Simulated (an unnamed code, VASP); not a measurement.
## Cross-check of ZrN between VASP and the unnamed code

Aim: how closely do two programs agree when they are given the same cell, functional and k mesh? The cell is taken from a series of runs on this material, whose earlier steps may have relaxed, scaled, displaced or heated it; both programs get it as it stands.

Program: the unnamed code. Level of theory: plane waves, with VASP 6.6.1 beside it; LDA. Results are calculated unless marked as measured.

### 1. The structure

It takes space group Fm-3m (No. 225, cubic). Conventional cell: a = 4.537 Å, b = 4.537 Å, c = 4.537 Å, α = 90.00°, β = 90.00°, γ = 90.00°. Zr has 6 N at 2.27 Å nearest. N has 6 Zr at 2.27 Å nearest. Farther neighbours and most contacts between anions are not listed.

### 2. VASP: zone-centre phonons, LDA

Second derivatives magnify differences that forces hide, and they need a tight electronic threshold.

Lines of VASP's logs that name or quote its potential files are left out.

The input, INCAR:

```
SYSTEM = ZrN
PREC = Accurate
ENCUT = 600
EDIFF = 1E-08
NELM = 120
ISMEAR = 0
SIGMA = 0.1
LREAL = .FALSE.
ALGO = Normal
GGA = PW92
NBANDS = 14
LASPH = .TRUE.
LORBIT = 11
LWAVE = .FALSE.
LCHARG = .FALSE.
ISIF = 2
IBRION = 8
GGA_COMPAT = .FALSE.
KPAR = 2
```

The input, POSCAR:

```
ZrN
1.0
    0.0000000000      2.2685651919      2.2685651919
    2.2685651919      0.0000000000      2.2685651919
    2.2685651919      2.2685651919      0.0000000000
Zr N
1 1
Direct
    0.5000000000      0.5000000000      0.5000000000
    0.0000000000      0.0000000000      1.0000000000
```

The input, KPOINTS:

```
Automatic mesh
0
Gamma
8 8 8
0 0 0
```

Potentials, in the order of the species: Zr_sv and N (LDA family, release 64).

Launch:

```console
$ mpirun -np 2 vasp_std
```

Numbers of over 12 decimals in the logs are rounded to 6 here.

Output:

```text
[banner, memory and clock lines left out]
running    2 mpi-ranks, on    1 nodes
 distrk:  each k-point on    1 cores,    2 groups
 distr:  one band on    1 cores,    1 groups

 POSCAR found type information on POSCAR ZrN
 POSCAR found :  2 types and       2 ions
|                                                                             |
|               ----> ADVICE to this user running VASP <----                  |
|                                                                             |
|     You enforced a specific xc type in the INCAR file but a different       |
|     [... a line on the potential file left out ...]
|     I HOPE YOU KNOW WHAT YOU ARE DOING!                                     |
|                                                                             |

 LDA part: xc-table for (Slater(with rela. corr.)+PW92), standard interpolation
 POSCAR, INCAR and KPOINTS ok, starting setup
 FFT: planning ... GRIDC
 FFT: planning ... GRID_SOFT
 FFT: planning ... GRID
 WAVECAR not read
 entering main loop
       N       E                     dE             d eps       ncg     rms          rms(c)
DAV:   1     0.123849577842E+03    0.12385E+03   -0.96609E+03   812   0.133E+03
DAV:   2    -0.188646635787E+02   -0.14271E+03   -0.13416E+03  1046   0.343E+02
DAV:   3    -0.257423721738E+02   -0.68777E+01   -0.68434E+01  1324   0.676E+01
DAV:   4    -0.258599335152E+02   -0.11756E+00   -0.11751E+00   980   0.609E+00
DAV:   5    -0.258614230465E+02   -0.14895E-02   -0.14895E-02  1008   0.565E-01    0.234E+01
DAV:   6    -0.225836293561E+02    0.32778E+01   -0.92686E+00   836   0.291E+01    0.898E+00
DAV:   7    -0.224421694422E+02    0.14146E+00   -0.69226E-01   972   0.729E+00    0.748E+00
DAV:   8    -0.224162844905E+02    0.25885E-01   -0.25774E-01   932   0.462E+00    0.369E+00
DAV:   9    -0.224025307685E+02    0.13754E-01   -0.55064E-02   848   0.223E+00    0.110E+00
DAV:  10    -0.224020798602E+02    0.45091E-03   -0.16321E-03  1144   0.442E-01    0.339E-01
DAV:  11    -0.224019940741E+02    0.85786E-04   -0.48414E-04   860   0.210E-01    0.930E-02
DAV:  12    -0.224019838492E+02    0.10225E-04   -0.25212E-05  1026   0.488E-02    0.518E-03
DAV:  13    -0.224019837764E+02    0.72749E-07   -0.51714E-07   970   0.705E-03    0.472E-03
DAV:  14    -0.224019837500E+02    0.26378E-07   -0.66151E-08   902   0.248E-03    0.364E-04
DAV:  15    -0.224019837491E+02    0.88244E-09   -0.16343E-09   490   0.450E-04
   1 F= -.22401984E+02 E0= -.22398774E+02  d E =-.641992E-02
 Linear response reoptimize wavefunctions to high precision
DAV:   1    -0.224019837492E+02   -0.53888E-10   -0.40629E-10   634   0.191E-04
 Linear response DOF=           2
 Linear response progress:
  Degree of freedom:   1/  2
       N       E                     dE             d eps       ncg     rms          rms(c)
RMM:   1    -0.658911743438E+00   -0.65891E+00    0.21271E+00  2023   0.137E+01
RMM:   2    -0.622199834802E+00    0.36712E-01   -0.12066E-01  2639   0.251E+00    0.159E-01
RMM:   3    -0.623747444477E+00   -0.15476E-02   -0.26258E-02  2960   0.746E-01    0.481E-02
RMM:   4    -0.624912569034E+00   -0.11651E-02   -0.49482E-03  3618   0.302E-01    0.328E-02
RMM:   5    -0.625291345219E+00   -0.37878E-03   -0.68744E-04  3613   0.117E-01    0.128E-02
RMM:   6    -0.625300698295E+00   -0.93531E-05   -0.11855E-04  3718   0.511E-02    0.359E-03
RMM:   7    -0.625295371325E+00    0.53270E-05   -0.11879E-04  3775   0.223E-02    0.102E-03
RMM:   8    -0.625284377624E+00    0.10994E-04   -0.38371E-05  3870   0.106E-02    0.625E-04
RMM:   9    -0.625282570194E+00    0.18074E-05   -0.40545E-05  3695   0.586E-03    0.113E-04
RMM:  10    -0.625283708672E+00   -0.11385E-05   -0.43711E-05  3939   0.335E-03    0.172E-04
RMM:  11    -0.625283424225E+00    0.28445E-06   -0.37134E-05  3973   0.211E-03    0.231E-04
RMM:  12    -0.625282028814E+00    0.13954E-05   -0.28834E-05  3609   0.153E-03    0.108E-04
RMM:  13    -0.625282878376E+00   -0.84956E-06   -0.23052E-05  3767   0.111E-03    0.133E-04
RMM:  14    -0.625283389683E+00   -0.51131E-06   -0.20092E-05  3891   0.808E-04    0.114E-04
RMM:  15    -0.625283764586E+00   -0.37490E-06   -0.18054E-05  3990   0.610E-04    0.109E-04
RMM:  16    -0.625283352646E+00    0.41194E-06   -0.16276E-05  3728   0.483E-04    0.116E-04
 first order change of Fermi-energy   0.83097E-04
 force on displaced ion       1 direction 1 : -11.383   0.000   0.000
 Linear response progress:
  Degree of freedom:   2/  2
       N       E                     dE             d eps       ncg     rms          rms(c)
RMM:   1    -0.237833093651E+00   -0.23783E+00    0.34361E-02  3634   0.268E+00
RMM:   2    -0.227055726648E+00    0.10777E-01   -0.55800E-03  3015   0.508E-01    0.131E-01
RMM:   3    -0.228240678204E+00   -0.11850E-02   -0.22660E-03  2997   0.214E-01    0.672E-02
RMM:   4    -0.229631877304E+00   -0.13912E-02   -0.64184E-04  2870   0.141E-01    0.184E-02
RMM:   5    -0.229716580169E+00   -0.84703E-04   -0.18635E-04  3453   0.520E-02    0.478E-03
RMM:   6    -0.229737255992E+00   -0.20676E-04   -0.30104E-05  3555   0.176E-02    0.334E-03
RMM:   7    -0.229736684323E+00    0.57167E-06   -0.33563E-06  3349   0.876E-03    0.977E-04
RMM:   8    -0.229742224409E+00   -0.55401E-05   -0.11376E-05  3629   0.366E-03    0.577E-04
RMM:   9    -0.229745863137E+00   -0.36387E-05   -0.16895E-06  3537   0.165E-03    0.164E-04
RMM:  10    -0.229745227401E+00    0.63574E-06   -0.32919E-06  3746   0.781E-04    0.500E-05
RMM:  11    -0.229745350349E+00   -0.12295E-06   -0.12883E-06  3761   0.372E-04    0.120E-05
RMM:  12    -0.229745397970E+00   -0.47621E-07   -0.11060E-06  3813   0.181E-04    0.140E-05
RMM:  13    -0.229745368586E+00    0.29384E-07   -0.37376E-07  3800   0.916E-05    0.552E-06
RMM:  14    -0.229745377376E+00   -0.87896E-08   -0.35445E-07  3798   0.467E-05    0.547E-06
RMM:  15    -0.229745387753E+00   -0.10377E-07   -0.10265E-07  3692   0.267E-05    0.329E-06
RMM:  16    -0.229745373298E+00    0.14455E-07   -0.10638E-07  3370   0.153E-05    0.906E-07
RMM:  17    -0.229745375431E+00   -0.21332E-08   -0.46442E-08  3462   0.962E-06    0.412E-07
 first order change of Fermi-energy   0.34086E-04
 force on displaced ion       2 direction 1 : -11.354   0.000   0.000
 Linear response finished
```

Parts of OUTCAR (step 2):

```text
ion  position               nearest neighbor table
   1  0.500  0.500  0.500-   2 2.27   2 2.27   2 2.27   2 2.27   2 2.27   2 2.27
   2  0.000  0.000  0.000-   1 2.27   1 2.27   1 2.27   1 2.27   1 2.27   1 2.27

  LATTYP: Found a face centered cubic cell.
 ALAT       =     4.5371303838

 Subroutine GETGRP returns: Found 48 space group operations
 (whereof 48 operations were pure point group operations)

The static configuration has the point symmetry O_h .

 Found     29 irreducible k-points:

   k-points           NKPTS =     29   k-points in BZ     NKDIM =     29   number of bands    NBANDS=     14

   dimension x,y,z NGX =    28 NGY =   28 NGZ =   28
   dimension x,y,z NGXF=    56 NGYF=   56 NGZF=   56

   ENCUT  =  600.0 eV  44.10 Ry    6.64 a.u.   6.41  6.41  6.41*2*pi/ulx,y,z

   NELECT =      17.0000    total number of electrons

 k-points in reciprocal lattice and weights: Automatic mesh
   0.00000000  0.00000000  0.00000000       0.002
   0.12500000  0.00000000  0.00000000       0.016
   0.25000000  0.00000000  0.00000000       0.016
   0.37500000  0.00000000  0.00000000       0.016
   0.50000000  0.00000000  0.00000000       0.008
   0.12500000  0.12500000  0.00000000       0.012
   0.25000000  0.12500000  0.00000000       0.047
   0.37500000  0.12500000  0.00000000       0.047
   0.50000000  0.12500000  0.00000000       0.047
[...]
-0.37500000  0.50000000  0.12500000       0.023
  -0.25000000  0.50000000  0.25000000       0.012

 average (electrostatic) potential at core
       1 -71.6563       2 -56.9895

  Total       -0.2367220     -0.2367220     -0.2367220      0.0000000      0.0000000      0.0000000
  in kB      -16.2429669    -16.2429669    -16.2429669      0.0000000      0.0000000      0.0000000
  external PRESSURE =     -16.2429669 kB  Pullay stress =       0.0000000 kB

  energy-cutoff  :      600.00
  volume of cell :       23.35
      direct lattice vectors                 reciprocal lattice vectors
     0.000000000  2.268565192  2.268565192    -0.220403629  0.220403629  0.220403629
     2.268565192  0.000000000  2.268565192     0.220403629 -0.220403629  0.220403629
     2.268565192  2.268565192  0.000000000     0.220403629  0.220403629 -0.220403629

 POSITION                                       TOTAL-FORCE (eV/Angst)
 -----------------------------------------------------------------------------------
      2.26857      2.26857      2.26857         0.000000     -0.000000     -0.000000
      0.00000      0.00000      0.00000         0.000000      0.000000      0.000000
 -----------------------------------------------------------------------------------
    total drift:                                0.000000      0.000000      0.000000

 Eigenvectors and eigenvalues of the dynamical matrix
 ----------------------------------------------------

   1 f  =   15.122319 THz    95.016332 2PiTHz  504.426262 cm-1    62.540858 meV
             X         Y         Z           dx          dy          dz
      2.268565  2.268565  2.268565    -0.365172    0.000000    0.000000
      0.000000  0.000000  0.000000     0.930940    0.000000    0.000000

   2 f  =   15.122319 THz    95.016332 2PiTHz  504.426262 cm-1    62.540858 meV
             X         Y         Z           dx          dy          dz
      2.268565  2.268565  2.268565     0.000000    0.000000   -0.365172
      0.000000  0.000000  0.000000     0.000000    0.000000    0.930940

   3 f  =   15.122319 THz    95.016332 2PiTHz  504.426262 cm-1    62.540858 meV
             X         Y         Z           dx          dy          dz
      2.268565  2.268565  2.268565    -0.000000    0.365172    0.000000
      0.000000  0.000000  0.000000     0.000000   -0.930940    0.000000

   4 f/i=    0.006517 THz     0.040950 2PiTHz    0.217395 cm-1     0.026954 meV
             X         Y         Z           dx          dy          dz
      2.268565  2.268565  2.268565    -0.000000   -0.930940    0.000000
      0.000000  0.000000  0.000000     0.000000   -0.365172    0.000000

   5 f/i=    0.006517 THz     0.040950 2PiTHz    0.217395 cm-1     0.026954 meV
             X         Y         Z           dx          dy          dz
      2.268565  2.268565  2.268565     0.930940    0.000000    0.000000
      0.000000  0.000000  0.000000     0.365172    0.000000    0.000000

   6 f/i=    0.006517 THz     0.040950 2PiTHz    0.217395 cm-1     0.026954 meV
             X         Y         Z           dx          dy          dz
      2.268565  2.268565  2.268565     0.000000    0.000000    0.930940
      0.000000  0.000000  0.000000     0.000000    0.000000    0.365172

 ELASTIC MODULI CONTR FROM IONIC RELAXATION (kBar)
 Direction    XX          YY          ZZ          XY          YZ          ZX
 --------------------------------------------------------------------------------
 XX           0.0000      0.0000      0.0000      0.0000      0.0000      0.0000
 YY           0.0000      0.0000      0.0000      0.0000      0.0000      0.0000
 ZZ           0.0000      0.0000      0.0000      0.0000      0.0000      0.0000
 XY           0.0000      0.0000      0.0000      0.0000      0.0000      0.0000
 YZ           0.0000      0.0000      0.0000      0.0000      0.0000      0.0000
 ZX           0.0000      0.0000      0.0000      0.0000      0.0000      0.0000
 --------------------------------------------------------------------------------
```

The k-mesh is coarse for a metal.

### 3. The unnamed code: zone-centre phonons, LDA

The unnamed code runs on its default PAW (the set named soft_2) files.

The same cell, functional (in two slightly different forms), mesh and smearing now go to the unnamed code.

The input, input.yaml:

```yaml
crystal:
  lattice:
    - [0.0, 2.2685651919, 2.2685651919]
    - [2.2685651919, 0.0, 2.2685651919]
    - [2.2685651919, 2.2685651919, 0.0]
  atoms:
    - { symbol: Zr, position: [0.5, 0.5, 0.5] }
    - { symbol: "N", position: [0.0, 0.0, 0.0] }
kpoints:
  mp_grid: { grid: [8, 8, 8] }
hamiltonian:
  xc: lda
scf:
  occupations: { method: gaussian, width: 0.1 }
output:
  eigenvalues: true
basis:
  ecutwfc: 260.0
phonons:
  method: dfpt
```

Launch:

```console
$ dft run input.yaml --threads 4 --pin off --max-ram 7168MiB --backend cpu --events-out ev --progress --plain --runs-dir out
```

Output:

```text
Warning: basis.ecutwfc = 260 eV is below the records' recommended 420 eV, and the density's cutoff is lower with it unless basis.ecutrho_ratio is high enough to keep the records' density cutoff: compare with a run at a higher cutoff
Engine: dft, aarch64-unknown-linux-gnu
Pseudopotentials: kind: paw
Pseudopotential: Zr, paw, valence charge 12, recommended cutoff 420 eV (normal), Zr.paw
Pseudopotential: N, paw, valence charge 5, recommended cutoff 420 eV (normal), N.paw
Functional definition: SPW92
  exchange = slater_x
  correlation = pw_c
Crystal: 2 atoms, lattice volume = 23.350 Å³
Basis set: ecut = 260 eV, 229 PW (Γ), exchange–correlation on 36×36×36 points (8 copies of the dense FFT grid, shifted against one another)
Bands: 13, of which v1, the nominal top of the filled ones, is band 9 counted from 1 (8 counted from 0)
Symmetry: 48 space group operations
k-points: 59 of 512 (irreducible under 8 space group operations, time reversal used)
Non-local potential: Zr, projectors of the file, l = 0: 3, l = 1: 2, l = 2: 2, l = 3: 2
Non-local potential: N, projectors of the file, l = 0: 2, l = 1: 2, l = 2: 1
PAW form: soft (Blöchl's): semilocal exchange-correlation on the pseudo side does not see the compensation charge
PAW frozen core: Zr, regenerated for the run's functional, and the local potential with it (the file was generated under x = pbe(κ = 0.804, μ = 0.219515), c = pbe(β = 0.066725))
PAW frozen core: N, regenerated for the run's functional, and the local potential with it (the file was generated under x = pbe(κ = 0.804, μ = 0.219515), c = pbe(β = 0.066725))
PAW one-centre angular grid: Zr, 590 points (default); XC on 64 Gauss nodes
PAW one-centre angular grid: N, 110 points (default); XC on 64 Gauss nodes
Initial density: superposition of atomic densities (neutral atoms: chi_scale 0, normalization atom), corrected by the library's trained network
Initial wavefunctions: pseudopotential atomic-orbital guess
Functional: x = slater, c = lda
SCF iter   1: F=—  HF=-4454.253077 eV  |F-HF|=—  |Δ(HF+E_count)|=         —  Δρ=3.05e-2  dr2=1.42e-1  ethr=1.77e-3  ⟨swp⟩=5.0  Hψ=3871  notcnv=0
preconditioner: auto → none  [metal: Δε(μ)=0.051 eV  Ē_g=18.937 eV  σ=0.100 eV  W_gap=0.28  n_scr=8 (ndim 8)  ℏωp=29.8 eV  f_vac=0.000  D(μ)=1.83/eV (n_scr^D=14)  sad-step TF]
SCF iter   2: F=—  HF=-4454.226130 eV  |F-HF|=—  |Δ(HF+E_count)|=   2.69e-2  Δρ=1.60e-2  dr2=4.47e-2  ethr=8.38e-4  ⟨swp⟩=1.3  Hψ=1269  notcnv=0  defer=11
SCF iter   3: F=—  HF=-4454.215474 eV  |F-HF|=—  |Δ(HF+E_count)|=   1.07e-2  Δρ=1.15e-3  dr2=2.38e-4  ethr=2.63e-4  ⟨swp⟩=2.0  Hψ=1103  notcnv=0  defer=11
SCF iter   4: F=—  HF=-4454.215418 eV  |F-HF|=—  |Δ(HF+E_count)|=   5.57e-5  Δρ=1.50e-4  dr2=4.78e-6  ethr=1.40e-6  ⟨swp⟩=2.9  Hψ=1280  notcnv=0  defer=11
SCF iter   5: F=—  HF=-4454.215415 eV  |F-HF|=—  |Δ(HF+E_count)|=   2.71e-6  Δρ=1.40e-5  dr2=1.78e-8  ethr=2.81e-8  ⟨swp⟩=2.0  Hψ=1179  notcnv=0  defer=11
SCF iter   6: F=—  HF=-4454.215417 eV  |F-HF|=—  |Δ(HF+E_count)|=   1.40e-6  Δρ=1.40e-6  dr2=1.74e-10  ethr=1.05e-10  ⟨swp⟩=2.3  Hψ=1192  notcnv=0  defer=11
SCF iter   7: F=-4454.215417 eV  HF=-4454.215417 eV  |F-HF|=9.09e-13  |Δ(HF+E_count)|=  5.73e-11  Δρ=6.80e-8  dr2=9.45e-13  ethr=1.00e-12  ⟨swp⟩=6.2  Hψ=2938  notcnv=0
SCF 1 converged in 7 iterations: F = -4454.215417 eV  dr2 = 9.45e-13
  greatest PAW one-centre occupation: 1.006 electrons in one spin orbital (limit 2), on the Zr atom at site 0 (counted from 0), in its partial waves of l = 0
DFPT response loops at Γ: preconditioner auto → Kerker (q_TF=auto, 2.588 Å⁻¹) (partly filled bands, converged f_vac=0.000); β = 1.00, the filter's whole step (`scf.mixing.beta` (0.50) is not read by the response loops under this deck's `scf.mixing.preconditioner`; to damp them name `kerker` or `kerker_dos`, under which they read `scf.mixing.beta`, and type it under 1.00, their step now; both keys bind the ground state too); Broyden in place of MSR1
SCF converged after 7 iterations
Free energy (F): -4454.215417 eV
Harris-Foulkes:  -4454.215417 eV  (|F-HF|=9.09e-13)
Internal energy: -4454.208121 eV  (E = F + TS)
E sigma→0 (E₀):  -4454.211769 eV
Entropy (-TS):   -0.007296 eV (-3.648 meV/atom)
Fermi energy:    17.971403 eV
--- Per-component energies (eV) ---
  E_band       = -20.171838
  E_kinetic    = 471.534747
  E_local      = -606.591487  (includes V_loc(G=0)·N_el)
  E_nonlocal   = 125.214863
  E_hartree    = 181.324271
  E_xc         = -223.816458
  E_vxc        = -271.708752  (∫ρ·V_xc dr)
  E_paw        = -2965.243785  (= ΣΔE_a)
  E_vpaw       = -101.271142  (= ΣTr[D̂ρ^β])
  E_aug_tail   = 0.001382  (compensation charges beyond the density's cutoff)
  E_ewald      = -1437.082099
  E_core_change = 0.450445  (= ΣΔE_core)
  E_smearing   = -0.007296  (= −TS)
  E_closure    = -0.000000  (closes the sum)
  Σ components = -4454.215417   (vs F -4454.215417, Δ=0.00e0)
--- Band table (eV; the first three rows and the last of 59) ---
  k-point 0: bands = [... 5 lower, 15.3940, 15.3940, 15.3940, 17.5154, 17.5154, 17.5154, 19.5979, 19.5979]
  k-point 1: bands = [... 5 lower, 14.1857, 14.5369, 14.5369, 17.9320, 17.9857, 17.9857, 20.7098, 20.7098]
  k-point 2: bands = [... 5 lower, 12.2934, 13.3314, 13.3314, 18.6507, 19.0802, 19.0802, 22.8993, 22.8993]
  k-point 58: bands = [... 5 lower, 12.3947, 13.2512, 13.2512, 19.0759, 19.0759, 22.7293, 22.8752, 24.1327]
--- Phonons (Γ-DFPT): 2 representative perturbations + reference, on 59 of 512 k-points (Σ response iterations 6) ---
  k mesh reduced under 8 symmetry operations, with k and −k counted as one. Each operation leaves every solved perturbation unchanged. A smaller set is not used because it would not reduce the number of displacements times k-points to solve
  ASR residual: 5.568e-5 → 0.000e0 eV/Å²; symmetrization residual: 9.445e-7 eV/Å²
  ASR residual per site (eV/Å²): 2.53e-5 5.57e-5
  Γ frequencies (cm⁻¹): 0.00 0.00 0.00 455.70 455.70 455.70
  non-analytic LO–TO correction: not included (Born effective charges unavailable; polar crystals: no LO–TO splitting at Γ)
```

Elapsed: 1.5 s, on 4 threads of Arm Neoverse V2, shared host; peak memory 0.3 GiB.

### 4. Comparison

Known differences besides the potentials themselves: the cutoff is 260 eV in the unnamed code and 600 eV in VASP; VASP's log shows a relativistic correction to its local exchange, the unnamed code's none; the unnamed code's log warns that its cutoff lies below the recommended one. Total energies have different zeros and are not compared.

Compared:

| quantity | unnamed code | VASP | difference |
| --- | --- | --- | --- |
| optical mode 1 to 3 (cm⁻¹) | 455.7 | 504.4 | -9.66 % |

Modes are paired by rising frequency, not by their patterns, so a pair may set unlike modes beside each other; they are those without the splitting of longitudinal modes.

### 5. What came out

| Quantity | Value |
| --- | --- |
| r.m.s. difference of the optical zone-centre modes, each program's sorted by frequency (zone-centre phonons, LDA) | 49 cm⁻¹ |
| difference in optical mode 1 to 3 (zone-centre phonons, LDA) | -9.7 % |

**Reading.** The r.m.s. difference of the optical zone-centre modes, each program's sorted by frequency is 49 cm⁻¹ (zone-centre phonons, LDA). Among the rows given in per cent, the largest difference of the zone-centre phonons, LDA pair is in optical mode 1 to 3, -9.7 %. What causes the difference of the zone-centre phonons, LDA pair stays open here; the unnamed code's own log doubts the convergence of this run. 1 further pair of this series is not shown here. How closely two codes agree says nothing of how well the functional describes the real material.

[Lines on the potential files, build, host, timing and source positions are cut from VASP's logs without a mark.]

[Logs are printed without paths, hosts, clocks, repeated set-up lines and the standing remarks that a program may print on its own settings, such as how far it seeks lower states.]

[Hosts, paths, dates, database ids (printed as entryN), source tags and the programs' standing remarks are cut or masked in the printed files.]

[VASP runs that did not converge can be left out without a line of their own.]
